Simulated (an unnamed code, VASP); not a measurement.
# Cross-check of Al2O3 between VASP and the unnamed code, part 2 of 2

One calculation is typed for both programs; each brings its own data sets. How far apart do they land? The cell is taken from a series of runs on this material, whose earlier steps may have relaxed, scaled, displaced or heated it; both programs get it as it stands.

VASP 6.6.1 and the unnamed code.

So far: Set-up; VASP: relaxation of cell and atoms, PBEsol.

**3. The unnamed code: relaxation of cell and atoms, PBEsol**

Level of this step: the unnamed code beside VASP: Kohn-Sham DFT, plane waves, PBEsol (unnamed code).

The unnamed code runs on its PAW soft_1 files.

The same cell, functional and mesh now go to the unnamed code.

input.yaml reads:

```yaml
crystal:
  lattice:
    - [4.380403093, -2.8680134839, 0.0324159365]
    - [4.380403093, 2.8680134839, 0.0324159365]
    - [-2.128296304, 0.0, 4.6348325186]
  atoms:
    - { symbol: Al, position: [0.0737146732, 0.2563256288, 0.5799634862] }
    - { symbol: Al, position: [0.9262853268, 0.7436743712, 0.4200365138] }
    - { symbol: Al, position: [0.2563256288, 0.0737146732, 0.0799634862] }
    - { symbol: Al, position: [0.7436743712, 0.9262853268, 0.9200365138] }
    - { symbol: O, position: [0.1764137099, 0.3948962769, 0.3491705804] }
    - { symbol: O, position: [0.0422429715, 0.9577570285, 0.25] }
    - { symbol: O, position: [0.6051037231, 0.8235862901, 0.1508294196] }
    - { symbol: O, position: [0.8235862901, 0.6051037231, 0.6508294196] }
    - { symbol: O, position: [0.9577570285, 0.0422429715, 0.75] }
    - { symbol: O, position: [0.3948962769, 0.1764137099, 0.8491705804] }
kpoints:
  mp_grid: { grid: [4, 4, 4] }
hamiltonian:
  xc: pbesol
  pseudopotentials: { kind: paw, paw: { folder: soft_1 }, xc_functional: pbe }
scf:
  occupations: { method: fixed }
output:
  forces: true
  stress: true
  eigenvalues: true
basis:
  ecutwfc: 600.0
relax:
  adjacent_minimum: "off"
  f_tol: 0.001
  max_steps: 60
  cell: { stress_tol: 0.01 }
```

Started as:

```sh
> dft run input.yaml --threads 4 --pin off --max-ram 16384MiB --backend cpu --events-out ev --progress --plain --runs-dir out
```

Numbers of over 12 decimals in the logs are rounded to 6 here.

What it wrote:

```text
Engine: dft, aarch64-unknown-linux-gnu
Pseudopotentials: kind: paw
Pseudopotential: Al, paw, valence charge 3, recommended cutoff 420 eV (normal), soft_1/Al.paw
Pseudopotential: O, paw, valence charge 6, recommended cutoff 420 eV (normal), soft_1/O.paw
Functional definition: PBEsol
  exchange = pbesol_x
  correlation = pbesol_c
Crystal: 10 atoms, lattice volume = 116.851 Å³
Basis set: ecut = 600 eV, 3917 PW (Γ), exchange–correlation on 90×90×90 points (8 copies of the dense FFT grid, shifted against one another)
Bands: 34, of which v1, the nominal top of the filled ones, is band 24 counted from 1 (23 counted from 0)
Symmetry: 4 space group operations
Space group: C2/c (ITA 15), of the structure as read, at distance tolerance 4.9e-5 Å
k-points: 24 of 64
Non-local potential: Al, projectors of the file, l = 0: 2, l = 1: 2, l = 2: 1
Non-local potential: O, projectors of the file, l = 0: 2, l = 1: 2, l = 2: 1
PAW form: soft (Blöchl's): semilocal exchange-correlation on the pseudo side does not see the compensation charge
PAW frozen core: Al, regenerated for the run's functional, and the local potential with it (the file was generated under x = pbe(κ = 0.804, μ = 0.219515), c = pbe(β = 0.066725))
PAW frozen core: O, regenerated for the run's functional, and the local potential with it (the file was generated under x = pbe(κ = 0.804, μ = 0.219515), c = pbe(β = 0.066725))
PAW one-centre angular grid: Al, 110 points (default); XC on 64 Gauss nodes
PAW one-centre angular grid: O, 110 points (default); XC on 64 Gauss nodes
Initial density: superposition of atomic densities (chi_scale 0.1, normalization cell, long waves kept (reshape's long-wave potential 0.01 eV rms))
Initial wavefunctions: pseudopotential atomic-orbital guess
Functional: x = pbesol(κ = 0.804, μ = 0.123457), c = pbesol(β = 0.046)
SCF iter   1: F=—  HF=-5481.994947 eV  |F-HF|=—  |Δ(HF+E_count)|=         —  Δρ=1.13e-1  dr2=1.57e1  ethr=3.10e-3  ⟨swp⟩=5.0  Hψ=3150  notcnv=0  defer=172
preconditioner: auto → Resta (q_TF=auto, 2.352 Å⁻¹)  ε∞=2.9  [insulator: Δε(μ)=6.119 eV  Ē_g=17.117 eV  n_scr=20 (ndim 8)  ℏωp=23.8 eV  f_vac=0.008  ε∞_Penn≈2.9]
SCF iter   2: F=—  HF=-5477.701662 eV  |F-HF|=—  |Δ(HF+E_count)|=    4.29e0  Δρ=4.28e-2  dr2=1.12e0  ethr=3.10e-3  ⟨swp⟩=3.2  Hψ=1846  notcnv=0  defer=185
SCF iter   3: F=—  HF=-5477.456303 eV  |F-HF|=—  |Δ(HF+E_count)|=   2.45e-1  Δρ=2.04e-2  dr2=3.78e-1  ethr=2.33e-3  ⟨swp⟩=2.0  Hψ=848  notcnv=0  defer=190
SCF iter   4: F=—  HF=-5477.399282 eV  |F-HF|=—  |Δ(HF+E_count)|=   5.70e-2  Δρ=2.08e-3  dr2=4.70e-3  ethr=7.87e-4  ⟨swp⟩=3.0  Hψ=1264  notcnv=0  defer=191
SCF iter   5: F=—  HF=-5477.405555 eV  |F-HF|=—  |Δ(HF+E_count)|=   6.27e-3  Δρ=1.95e-3  dr2=3.28e-3  ethr=9.79e-6  ⟨swp⟩=3.0  Hψ=1380  notcnv=0  defer=192
SCF iter   6: F=—  HF=-5477.405330 eV  |F-HF|=—  |Δ(HF+E_count)|=   2.24e-4  Δρ=3.04e-4  dr2=1.31e-4  ethr=6.82e-6  ⟨swp⟩=2.8  Hψ=1285  notcnv=0  defer=192
SCF iter   7: F=—  HF=-5477.405482 eV  |F-HF|=—  |Δ(HF+E_count)|=   1.52e-4  Δρ=8.08e-5  dr2=7.35e-6  ethr=2.72e-7  ⟨swp⟩=2.0  Hψ=1256  notcnv=0  defer=192
SCF iter   8: F=—  HF=-5477.405427 eV  |F-HF|=—  |Δ(HF+E_count)|=   5.45e-5  Δρ=1.47e-5  dr2=3.33e-7  ethr=1.53e-8  ⟨swp⟩=2.0  Hψ=1255  notcnv=0  defer=121
SCF iter   9: F=-5477.405428 eV  HF=-5477.405428 eV  |F-HF|=2.39e-8  |Δ(HF+E_count)|=   4.42e-7  Δρ=3.56e-6  dr2=2.07e-8  ethr=2.08e-10  ⟨swp⟩=15.4  Hψ=5239  notcnv=0
SCF 1 converged in 9 iterations: F = -5477.405428 eV  dr2 = 2.07e-8
  greatest PAW one-centre occupation: 0.858 electrons in one spin orbital (limit 2), on the O atom at site 9 (counted from 0), in its partial waves of l = 0
relax step   1: F+E_penalty+E_count = -5477.40542787 eV  Δ(F+E_penalty+E_count) = +0.000e0 eV  max|allowed force component| = 1.972e-3 eV/Å  Δτ_max = 0.0000 Å  P = -0.001 GPa  Ω = 116.851 Å³  (9 SCF iters, dr2 threshold 1.00e-7 eV, accepted)
[...]
relax step   3: F+E_penalty+E_count = -5477.40542820 eV  Δ(F+E_penalty+E_count) = +1.721e-7 eV  max|allowed force component| = 9.396e-4 eV/Å  Δτ_max = 0.0000 Å  P = -0.001 GPa  Ω = 116.850 Å³  stress off target by 1.01e-2 GPa  SCF on the basis re-selected at this cell (its energy is not comparable with the rows above)  (7 SCF iters)
[...]
relax step   4: F+E_penalty+E_count = -5477.40542861 eV  Δ(F+E_penalty+E_count) = -4.083e-7 eV  max|allowed force component| = 2.565e-4 eV/Å  Δτ_max = 0.0001 Å  P = +0.000 GPa  Ω = 116.848 Å³  energy of the carried Pulay correction = +7.450e-8 eV  (4 SCF iters, dr2 threshold 2.55e-10 eV, accepted)
[...]
relax step   5: F+E_penalty+E_count = -5477.40542861 eV  Δ(F+E_penalty+E_count) = -2.728e-11 eV  max|allowed force component| = 2.576e-4 eV/Å  Δτ_max = 0.0000 Å  P = +0.000 GPa  Ω = 116.848 Å³  stress off target by 3.02e-3 GPa  SCF on the basis re-selected at this cell (its energy is not comparable with the rows above)  (6 SCF iters)
basis re-selected at this cell: Δ(F+E_penalty+E_count) = -2.728e-11 eV, ΔP = +0.000 GPa vs the last step (what re-selecting the basis moved, of the pressure what is left beyond the Pulay correction that the steps carried, after the strain that the cell walked since its last selection, with what the two solves' SCF thresholds leave and, on support functions, any second-order correction that the steps lacked; it is no  [...]
SCF converged after 6 iterations
Free energy (F): -5477.405429 eV
Harris-Foulkes:  -5477.405429 eV  (|F-HF|=3.64e-12)
Internal energy: -5477.405429 eV  (E = F + TS)
E sigma→0 (E₀):  -5477.405429 eV
Fermi energy:    3.600699 eV
--- Per-component energies (eV) ---
  E_band       = -126.236689
  E_kinetic    = 1128.449497
  E_local      = -2747.647410  (includes V_loc(G=0)·N_el)
  E_nonlocal   = 355.523208
  E_hartree    = 1043.537205
  E_xc         = -581.031839
  E_vxc        = -671.097456  (∫ρ·V_xc dr)
  E_paw        = -2772.819946  (= ΣΔE_a)
  E_vpaw       = -278.540222  (= ΣTr[D̂ρ^β])
  E_aug_tail   = 0.001193  (compensation charges beyond the density's cutoff)
  E_ewald      = -1903.705620
  E_core_change = 0.288284  (= ΣΔE_core)
  E_smearing   = -0.000000  (= −TS)
  E_closure    = -0.000000  (closes the sum)
  Σ components = -5477.405429   (vs F -5477.405429, Δ=0.00e0)
--- Forces (eV/Å), atoms counted from 1 ---
  atom   1  Al    -0.00025762    -0.00022047     0.00014162
  atom   2  Al     0.00025762     0.00022047    -0.00014162
  atom   3  Al    -0.00025762     0.00022047     0.00014162
  atom   4  Al     0.00025762    -0.00022047    -0.00014162
  atom   5  O     -0.00016623    -0.00019224     0.00019735
  atom   6  O      0.00000000    -0.00022650     0.00000000
  atom   7  O      0.00016623    -0.00019224    -0.00019735
  atom   8  O      0.00016623     0.00019224    -0.00019735
  atom   9  O     -0.00000000     0.00022650    -0.00000000
  atom  10  O     -0.00016623     0.00019224     0.00019735
  max |Σ_I F_I| component: 8.13e-20 eV/Å
--- Stress (GPa, compression-positive) ---
       -0.002531       0.000000       0.001487
        0.000000       0.001730      -0.000000
        0.001466      -0.000000       0.001475
  P = ⅓ Tr σ = 0.0002 GPa (0.002 kbar)
--- Band table (eV; the first three rows and the last of 24) ---
  k-point 0: bands = [... 20 lower, 2.9578, 2.9769, 3.4766, 3.6007, 8.1967, 11.8940, 12.7742, 12.9530, ... 6 higher]
  k-point 1: bands = [... 20 lower, 2.9216, 2.9909, 3.3918, 3.4694, 9.0697, 11.8214, 12.0982, 12.4791, ... 6 higher]
  k-point 2: bands = [... 20 lower, 3.1264, 3.1264, 3.2061, 3.2061, 10.6606, 10.6606, 11.8344, 11.8344, ... 6 higher]
  k-point 23: bands = [... 20 lower, 2.7978, 2.7978, 2.9881, 2.9881, 11.3132, 11.3132, 12.5497, 12.5497, ... 6 higher]
--- Relaxed structure (3 steps of the walk, 3 accepted, 2 SCFs on fresh bases) ---
  F+E_penalty+E_count = -5477.40542861 eV   max|allowed force component| = 2.576e-4 eV/Å   (the final SCF, on the basis selected at the relaxed cell)
  cell:  # Å, volume = 116.8482 Å³
    - [4.380241, -2.868030, 0.032516]
    - [4.380241, 2.868030, 0.032516]
    - [-2.128111, 0, 4.634816]
  atoms:
    - { symbol: Al, position: [0.073714, 0.256343, 0.579969] }
    - { symbol: Al, position: [0.926286, 0.743657, 0.420031] }
    - { symbol: Al, position: [0.256343, 0.073714, 0.079969] }
    - { symbol: Al, position: [0.743657, 0.926286, 0.920031] }
    - { symbol: O, position: [0.176435, 0.394891, 0.349180] }
    - { symbol: O, position: [0.042241, 0.957759, 0.250000] }
    - { symbol: O, position: [0.605109, 0.823565, 0.150820] }
    - { symbol: O, position: [0.823565, 0.605109, 0.650820] }
    - { symbol: O, position: [0.957759, 0.042241, 0.75] }
    - { symbol: O, position: [0.394891, 0.176435, 0.849180] }
```

It took 13 s on 4 threads of Arm Neoverse V1, shared host; peak memory 0.58 GiB.

**4. Comparison**

Known differences besides the potentials themselves: fixed occupations in the unnamed code, narrow Gaussian smearing in VASP; the unnamed code makes its cores anew for this functional, VASP keeps those of its PBE data sets; the unnamed code adds a Pulay correction to the stress that steers its cell, VASP none. Total energies have different zeros and are not compared.

Compared:

```tsv
quantity	unnamed code	VASP	difference
volume (Å³)	116.85	116.81	+0.04 %
edge a after relaxation, in the typed setting (Å)	5.236	5.234	+0.04 %
edge c after relaxation, in the typed setting (Å)	5.100	5.100	+0.00 %
```

**5. Outcome**

```yaml
difference_in_volume_relaxation_of_cell_and_atoms_pbesol: 0.037 %
```

The difference in volume is 0.037 % (relaxation of cell and atoms, PBEsol), within the 1.2 % picked in this series as the mark of a large difference, as far as the stopping tolerances let one tell. 1 further pair of this series is not shown here. How closely two codes agree says nothing of how well the functional describes the real material.

[Lines on the potential files, build, host, timing and source positions are cut from VASP's logs without a mark.]

[Logs are printed without paths, hosts, clocks, repeated set-up lines and the standing remarks that a program may print on its own settings, such as how far it seeks lower states.]

[Hosts, paths, dates, database ids (printed as entryN), source tags and the programs' standing remarks are cut or masked in the printed files.]

[VASP runs that did not converge can be left out without a line of their own.]
